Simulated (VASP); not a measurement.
Write the native input for VASP 6.6.1 that does the following.

| Property | Result |
| --- | --- |
| Task | relaxation of cell and atoms |
| Functional | LDA |
| Potentials or basis | VASP PAW LDA potentials, release 64 (Sb, As) |
| Cutoff | 600 eV |
| k mesh | 8 × 8 × 8 |
| Occupations | fermi-dirac, width 0.1 eV |
| Spin | no spin polarisation |
| Dipole correction | no |
| Further INCAR settings | ALGO = Normal; EDIFF = 1e-07; IBRION = 2; EDIFFG = -0.01; NSW = 80; ISIF = 3 |

The structure of SbAs lies in POSCAR:

```
SbAs
1.0
    2.0327140000      1.1735880000      3.7165940000
   -2.0327140000      1.1735880000      3.7165940000
    0.0000000000     -2.3471760000      3.7165940000
Sb As
1 1
Direct
    0.2290980000      0.2290980000      0.2290980000
    0.7709000000      0.7709000000      0.7709000000
```

These files were run (other wordings do the same):

INCAR

```
PREC     = Accurate       # precision mode
ENCUT    = 600            # plane-wave cutoff, eV
EDIFF    = 1E-7           # SCF threshold, eV
ISMEAR   = -1             # smearing method
SIGMA    = 0.1            # smearing width, eV
LREAL    = False          # projectors in reciprocal space
LASPH    = True           # aspherical terms in the spheres
NELM     = 80             # most SCF steps
ALGO     = Normal         # electronic algorithm
ISIF     = 3              # what is computed and relaxed
LWAVE    = False          # write WAVECAR
LCHARG   = False          # write CHGCAR
GGA      = CA             # functional
IBRION   = 2              # ionic algorithm
NSW      = 80             # ionic steps
EDIFFG   = -0.01          # ionic threshold
```

KPOINTS

```
Automatic mesh
0
Gamma
  8 8 8
```

Potentials or basis: VASP PAW LDA potentials, release 64 (Sb, As).

The run is started by

```bash
$ cat potpaw_LDA.64/Sb/POTCAR potpaw_LDA.64/As/POTCAR > POTCAR
$ mpirun -np 1 vasp_std > vasp.out
```

It gave:

The relaxed volume is 24.55 Å³/atom and the relaxed cell is a = 4.189 Å, b = 4.189 Å, c = 4.189 Å, α = 57.59°, β = 57.59°, γ = 57.59°. The space group after relaxing (to 0.1 Å) is R3m (No. 160), the energy gained by relaxing is 25.3 meV/atom and the ionic steps are 10. The pressure after relaxing is 0.0 GPa, the largest force after relaxing is 0.007 eV/Å and the band gap on the k mesh is zero (bands 5 and 6 overlap by 0.25 eV).

Caveat: semilocal functionals underestimate gaps, and a narrow one can read as zero; spin-orbit coupling is left out, which moves the levels of the heavy elements.

Wall time 2.1 min on 1 thread of Intel(R) Xeon(R) Platinum 8488C (Sapphire Rapids) (shared host), peak memory 0.2 GiB.
